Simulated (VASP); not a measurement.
# MoW3Se8 in VASP: single point with PBEsol

Aim: the single point of MoW3Se8 with PBEsol.

Program: VASP 6.6.1. These are calculated values, not measurements. Logs are shortened: lines on timing, memory, paths and dates and some standing lists are left out, and cuts for length are marked.

## (1) The cell of the first run

The cell holds a slab with vacuum, 12 atoms: a = 3.327 Å, b = 3.327 Å, c = 37.841 Å, α = 90.00°, β = 90.00°, γ = 120.00°.

## (2) Single point, PBEsol

The input, INCAR:

```
SYSTEM = MoW3Se8
ALGO     = Normal         ! electronic algorithm
EDIFF    = 1E-7           ! SCF threshold, eV
ENCUT    = 520            ! plane-wave cutoff, eV
GGA      = PS             ! functional
ISIF     = 2              ! what is computed and relaxed
ISMEAR   = 0              ! smearing method
LASPH    = .True.         ! aspherical terms in the spheres
LCHARG   = .False.        ! write CHGCAR
LREAL    = .False.        ! projectors in reciprocal space
LWAVE    = .False.        ! write WAVECAR
NBANDS   = 64             ! bands
NELM     = 80             ! most SCF steps
PREC     = Accurate       ! precision mode
SIGMA    = 0.05           ! smearing width, eV
```

The input, KPOINTS:

```
k-points
0
Gamma
  9 9 1
  0 0 0
```

The input, POSCAR:

```
MoW3Se8
1.0
    3.3265318108      0.0000000000      0.0000000000
   -1.6632659054      2.8808610546      0.0000000000
    0.0000000000      0.0000000000     37.8409390000
Mo W Se
1 3 8
Direct
   -0.0142719116     -0.0231545326      0.2798175008
    0.6666666700      0.3333333300      0.0939120000
    0.6666666700      0.3333333300      0.4696320000
    0.0000000000      0.0000000000      0.6575470000
    0.6666666700      0.3333333300      0.3260290000
    0.6666666700      0.3333333300      0.7019690000
    0.0000000000      0.0000000000      0.0494840000
    0.0000000000      0.0000000000      0.4252430000
    0.0000000000      0.0000000000      0.1383620000
    0.0000000000      0.0000000000      0.5140810000
    0.6666666700      0.3333333300      0.2376150000
    0.6666666700      0.3333333300      0.6131030000
```

Potentials or basis: VASP PAW PBE potentials, release 64 (Mo_sv, W_sv, Se).

The run is started by

```sh
> cat potpaw_PBE.64/Mo_sv/POTCAR potpaw_PBE.64/W_sv/POTCAR potpaw_PBE.64/Se/POTCAR > POTCAR
> mpirun -np 1 vasp_std > vasp.out
```

OUTCAR:

```text
SYSTEM = MoW3Se8
   EDIFF = 1E-7
   ENCUT = 520
   GGA = PS
   ISIF = 2
   ISMEAR = 0
   LASPH = .True.
   LREAL = .False.
   NELM = 80
   PREC = Accurate

 ion  position               nearest neighbor table
   1  0.986  0.977  0.280-  11 2.45  11 2.52  11 2.53   5 2.55   5 2.62   5 2.63
   2  0.667  0.333  0.094-   7 2.55   7 2.55   7 2.55   9 2.55   9 2.55   9 2.55
   3  0.667  0.333  0.470-   8 2.55   8 2.55   8 2.55  10 2.55  10 2.55  10 2.55
   4  0.000  0.000  0.658-   6 2.55   6 2.55   6 2.55  12 2.55  12 2.55  12 2.55
   5  0.667  0.333  0.326-   1 2.55   1 2.62   1 2.63
   6  0.667  0.333  0.702-   4 2.55   4 2.55   4 2.55
   7  0.000  0.000  0.049-   2 2.55   2 2.55   2 2.55
   8  0.000  0.000  0.425-   3 2.55   3 2.55   3 2.55
   9  0.000  0.000  0.138-   2 2.55   2 2.55   2 2.55
  10  0.000  0.000  0.514-   3 2.55   3 2.55   3 2.55
  11  0.667  0.333  0.238-   1 2.45   1 2.52   1 2.53
  12  0.667  0.333  0.613-   4 2.55   4 2.55   4 2.55

  LATTYP: Found a hexagonal cell.
 ALAT       =     3.3265318108
 C/A-ratio  =    11.3754929014

  Lattice vectors:

 A1 = (   3.3265318108,   0.0000000000,   0.0000000000)
 A2 = (  -1.6632659054,   2.8808610546,   0.0000000000)
 A3 = (   0.0000000000,   0.0000000000,  37.8409390000)

Analysis of symmetry for initial positions (statically):
=====================================================================
 Subroutine PRICEL returns:
 Original cell was already a primitive cell.

 Routine SETGRP: Setting up the symmetry group for a
 hexagonal supercell.

 Subroutine GETGRP returns: Found  1 space group operations
 (whereof  1 operations were pure point group operations)
 out of a pool of 24 trial point group operations.

The static configuration has the point symmetry C_1 .

Analysis of symmetry for dynamics (positions and initial velocities):
=====================================================================
 Subroutine PRICEL returns:
 Original cell was already a primitive cell.

 Routine SETGRP: Setting up the symmetry group for a
 hexagonal supercell.

 Subroutine GETGRP returns: Found  1 space group operations
 (whereof  1 operations were pure point group operations)
 out of a pool of 24 trial point group operations.

The dynamic configuration has the point symmetry C_1 .

 Subroutine INISYM returns: Found  1 space group operations
 (whereof  1 operations are pure point group operations),
 and found     1 'primitive' translations

----------------------------------------------------------------------------------------

                                     Primitive cell

  volume of cell :     362.6402

  direct lattice vectors                    reciprocal lattice vectors
     3.326531811  0.000000000  0.000000000     0.300613389  0.173559221  0.000000000
    -1.663265905  2.880861055  0.000000000     0.000000000  0.347118442  0.000000000
     0.000000000  0.000000000 37.840939000     0.000000000  0.000000000  0.026426406

  length of vectors
     3.326531811  3.326531811 37.840939000     0.347118442  0.347118442  0.026426406

  position of ions in fractional coordinates (direct lattice)
     0.985728088  0.976845467  0.279817501
     0.666666670  0.333333330  0.093912000
     0.666666670  0.333333330  0.469632000
     0.000000000  0.000000000  0.657547000
     0.666666670  0.333333330  0.326029000
     0.666666670  0.333333330  0.701969000
     0.000000000  0.000000000  0.049484000
     0.000000000  0.000000000  0.425243000
     0.000000000  0.000000000  0.138362000
     0.000000000  0.000000000  0.514081000
     0.666666670  0.333333330  0.237615000
     0.666666670  0.333333330  0.613103000

  ion indices of the primitive-cell ions
   primitive index   ion index
                 1           1
                 2           2
                 3           3
                 4           4
                 5           5
                 6           6
                 7           7
                 8           8
                 9           9
                10          10
                11          11
                12          12

----------------------------------------------------------------------------------------

 KPOINTS: k-points

Automatic generation of k-mesh.
 Grid dimensions read from file:
 generate k-points for:    9    9    1

 Generating k-lattice:

  Cartesian coordinates                     Fractional coordinates (reciprocal lattice)
     0.033401488  0.019284358  0.000000000     0.111111111  0.000000000  0.000000000
     0.000000000  0.038568716  0.000000000     0.000000000  0.111111111  0.000000000
     0.000000000  0.000000000  0.026426406     0.000000000  0.000000000  1.000000000

  Length of vectors
     0.038568716  0.038568716  0.026426406

  Shift w.r.t. Gamma in fractional coordinates (k-lattice)
     0.000000000  0.000000000  0.000000000

 Subroutine IBZKPT returns following result:
 ===========================================

 Found     41 irreducible k-points:

 Following reciprocal coordinates:
            Coordinates               Weight
  0.000000  0.000000  0.000000      1.000000
  0.111111  0.000000  0.000000      2.000000
  0.000000  0.111111  0.000000      2.000000
 -0.111111  0.111111  0.000000      2.000000
  0.222222  0.000000  0.000000      2.000000
  0.000000  0.222222  0.000000      2.000000
[... 16 lines left out ...]
  0.333333  0.111111  0.000000      2.000000
 -0.111111  0.444444  0.000000      2.000000
 [... further k-points ...]
   k-points           NKPTS =     41   k-points in BZ     NKDIM =     41   number of bands    NBANDS=     64
   number of dos      NEDOS =    301   number of ions     NIONS =     12
   total plane-waves  NPLWV = 225792
   dimension x,y,z NGX =    28 NGY =   28 NGZ =  288
   dimension x,y,z NGXF=    56 NGYF=   56 NGZF=  576
   ions per type =               1   3   8
   NGX,Y,Z   is equivalent  to a cutoff of  13.99, 13.99, 12.65 a.u.
   NGXF,Y,Z  is equivalent  to a cutoff of  27.99, 27.99, 25.31 a.u.
 SYSTEM =  MoW3Se8
   PREC   = accura    normal or accurate (medium, high low for compatibility)
   ISTART =      0    job   : 0-new  1-cont  2-samecut
   ICHARG =      2    charge: 1-file 2-atom 10-const
   ISPIN  =      1    spin polarized calculation?
   LNONCOLLINEAR =      F non collinear calculations
   LSORBIT =      F    spin-orbit coupling
   LASPH  =      T    aspherical Exc in radial PAW
   ENCUT  =  520.0 eV  38.22 Ry    6.18 a.u.   6.19  6.19 70.36*2*pi/ulx,y,z
   NELM   =     80;   NELMIN=  2; NELMDL= -5     # of ELM steps
   EDIFF  = 0.1E-06   stopping-criterion for ELM
   LREAL  =      F    real-space projection
   EDIFFG = 0.1E-05   stopping-criterion for IOM
   NSW    =      0    number of steps for IOM
   IBRION =     -1    ionic relax: 0-MD 1-quasi-New 2-CG
   NFREE  =      0    steps in history (QN), initial steepest desc. (CG)
   ISIF   =      2    stress and relaxation
   ISYM   =      2    0-nonsym 1-usesym 2-fastsym
   POTIM  = 0.5000    time-step for ionic-motion
   TEBEG  =    0.0;   TEEND  =   0.0 temperature during run
   PSTRESS=    0.0 pullay stress
   NELECT =     104.0000    total number of electrons
   NUPDOWN=      -1.0000    fix difference up-down
   EMIN   =  10.00;   EMAX   =-10.00  energy-range for DOS
   EFERMI =   0.00;   METHOD = LEGACY
   ISMEAR =     0;   SIGMA  =   0.05  broadening in eV -4-tet -1-fermi 0-gaus
   EFERMI_NEDOS =   21; number of points for ismear=-14 and -15
   IALGO  =     38    algorithm
   IMIX   =      4    mixing-type and parameters
     AMIX     =   0.40;   BMIX     =  1.00
     AMIX_MAG =   1.60;   BMIX_MAG =  1.00
  volume/ion in A,a.u.               =      30.22       203.93
  Fermi-wavevector in a.u.,A,eV,Ry     =   1.079594  2.040138 15.857919  1.165524
  Thomas-Fermi vector in A             =   2.215564
   LORBIT       =      0    0 simple, 1 ext, 2 COOP (PROOUT), +10 PAW based schemes
   GGA     = PS    functional components
   LHFCALC =     F    Hartree Fock is set to
   AEXX    =    0.0000 exact exchange contribution
   IVDW    =     0    specifies the selected vdW correction
   LEPSILON=     F    determine dielectric tensor
   LRPA    =     F    only Hartree local field effects (RPA)
 non-spin polarized calculation
 Gauss-broadening in eV      SIGMA  =   0.05
  energy-cutoff  :      520.00
  volume of cell :      362.64
 maximum number of plane-waves:      9813
 NGX is ok and might be reduce to    28
   NGX = 13   NGY = 13   NGZ =141

 number of electron     104.0000000 magnetization

 Free energy of the ion-electron system (eV)
  ---------------------------------------------------
  ext. energy  EPLUGINS =         0.00000000
  ---------------------------------------------------
  free energy    TOTEN  =       -91.12872857 eV

  energy without entropy =      -91.12872857  energy(sigma->0) =      -91.12872857

 E-fermi :   2.7737     XC(G=0):  -7.8203

 val. band max:        2.3231283725   @ k =   0.3333   0.3333   0.0000
 cond. band min:       3.4687748217   @ k =   0.3333   0.3333   0.0000
 fundamental gap:      1.1456464492
 Fermi energy:         2.7736583677

 k-point     1 :       0.0000    0.0000    0.0000
  band No.  band energies     occupation
      1     -71.8516      2.00000
      2     -71.8374      2.00000
      3     -71.7213      2.00000
      4     -58.7011      2.00000
      5     -36.0680      2.00000
      6     -36.0533      2.00000
[... 56 lines left out ...]
     63       5.2712      0.00000
     64       5.2827      0.00000

 k-point     2 :       0.1111    0.0000    0.0000
  band No.  band energies     occupation
      1     -71.8506      2.00000
      2     -71.8364      2.00000
      3     -71.7203      2.00000
      4     -58.6986      2.00000
      5     -36.0634      2.00000
      6     -36.0488      2.00000
[... 1530 lines left out ...]
     63       5.5947      0.00000
     64       5.6141      0.00000

 [... further k-points ...]

------------------------ aborting loop because EDIFF is reached ----------------------------------------

  FORCE on cell =-STRESS in cart. coord.  units (eV):
  Direction    XX          YY          ZZ          XY          YZ          ZX
  --------------------------------------------------------------------------------------
  -------------------------------------------------------------------------------------
  Total       -7.8843794     -7.0992950     -6.1643587     -0.0554677      0.2299406      0.0232344
  in kB      -34.8339080    -31.3653333    -27.2346995     -0.2450614      1.0158985      0.1026516
  external PRESSURE =     -31.1446469 kB  Pullay stress =       0.0000000 kB

 VOLUME and BASIS-vectors are now :
 -----------------------------------------------------------------------------
  energy-cutoff  :      520.00
  volume of cell :      362.64
      direct lattice vectors                 reciprocal lattice vectors
     3.326531811  0.000000000  0.000000000     0.300613389  0.173559221  0.000000000
    -1.663265905  2.880861055  0.000000000     0.000000000  0.347118442  0.000000000
     0.000000000  0.000000000 37.840939000     0.000000000  0.000000000  0.026426406

 POSITION                                       TOTAL-FORCE (eV/Angst)
 -----------------------------------------------------------------------------------
      1.65430      2.81416     10.58856         0.142315      1.115632      1.904250
      1.66327      0.96029      3.55372        -0.000067     -0.000466      0.001319
      1.66327      0.96029     17.77132        -0.000064     -0.000404      0.028370
      0.00000      0.00000     24.88220        -0.000001      0.000002     -0.004102
      1.66327      0.96029     12.33724        -0.060868     -0.463066     -1.220815
      1.66327      0.96029     26.56317        -0.000002      0.000003     -0.446142
      0.00000      0.00000      1.87252         0.000015      0.000112      0.450894
      0.00000      0.00000     16.09159        -0.000061     -0.000529      0.380253
      0.00000      0.00000      5.23575        -0.000054     -0.000467     -0.413441
      0.00000      0.00000     19.45331         0.000015      0.000118     -0.411788
      1.66327      0.96029      8.99157        -0.081223     -0.650930     -0.680265
      1.66327      0.96029     23.20039        -0.000003     -0.000007      0.411467
 -----------------------------------------------------------------------------------
    total drift:                                0.000022     -0.000023     -0.000041

  FREE ENERGIE OF THE ION-ELECTRON SYSTEM (eV)
  ---------------------------------------------------
  free  energy   TOTEN  =       -91.1287285711 eV

  energy  without entropy=      -91.1287285711  energy(sigma->0) =      -91.12872857
```

Wall time 52 min (1 thread of Oxide Virtual Turin-like, shared host); peak memory 1 GiB.

Results:

```yaml
Free_energy: -91.1287 eV
Largest_force: 2.212 eV/Å
Band_gap_on_the_k_mesh: 1.15 eV
```

Forces on the atoms (eV/Å):
```
Mo   0.142  1.116  1.904
W    0.000  0.000  0.001
W    0.000  0.000  0.028
W    0.000  0.000 -0.004
Se  -0.061 -0.463 -1.221
Se   0.000  0.000 -0.446
Se   0.000  0.000  0.451
Se   0.000 -0.001  0.380
Se   0.000  0.000 -0.413
Se   0.000  0.000 -0.412
Se  -0.081 -0.651 -0.680
Se   0.000  0.000  0.411
```

Caveat: the PAW data sets were made with another functional, which shifts forces and pressure a little; spin-orbit coupling is left out, which moves the levels of the heavy elements.
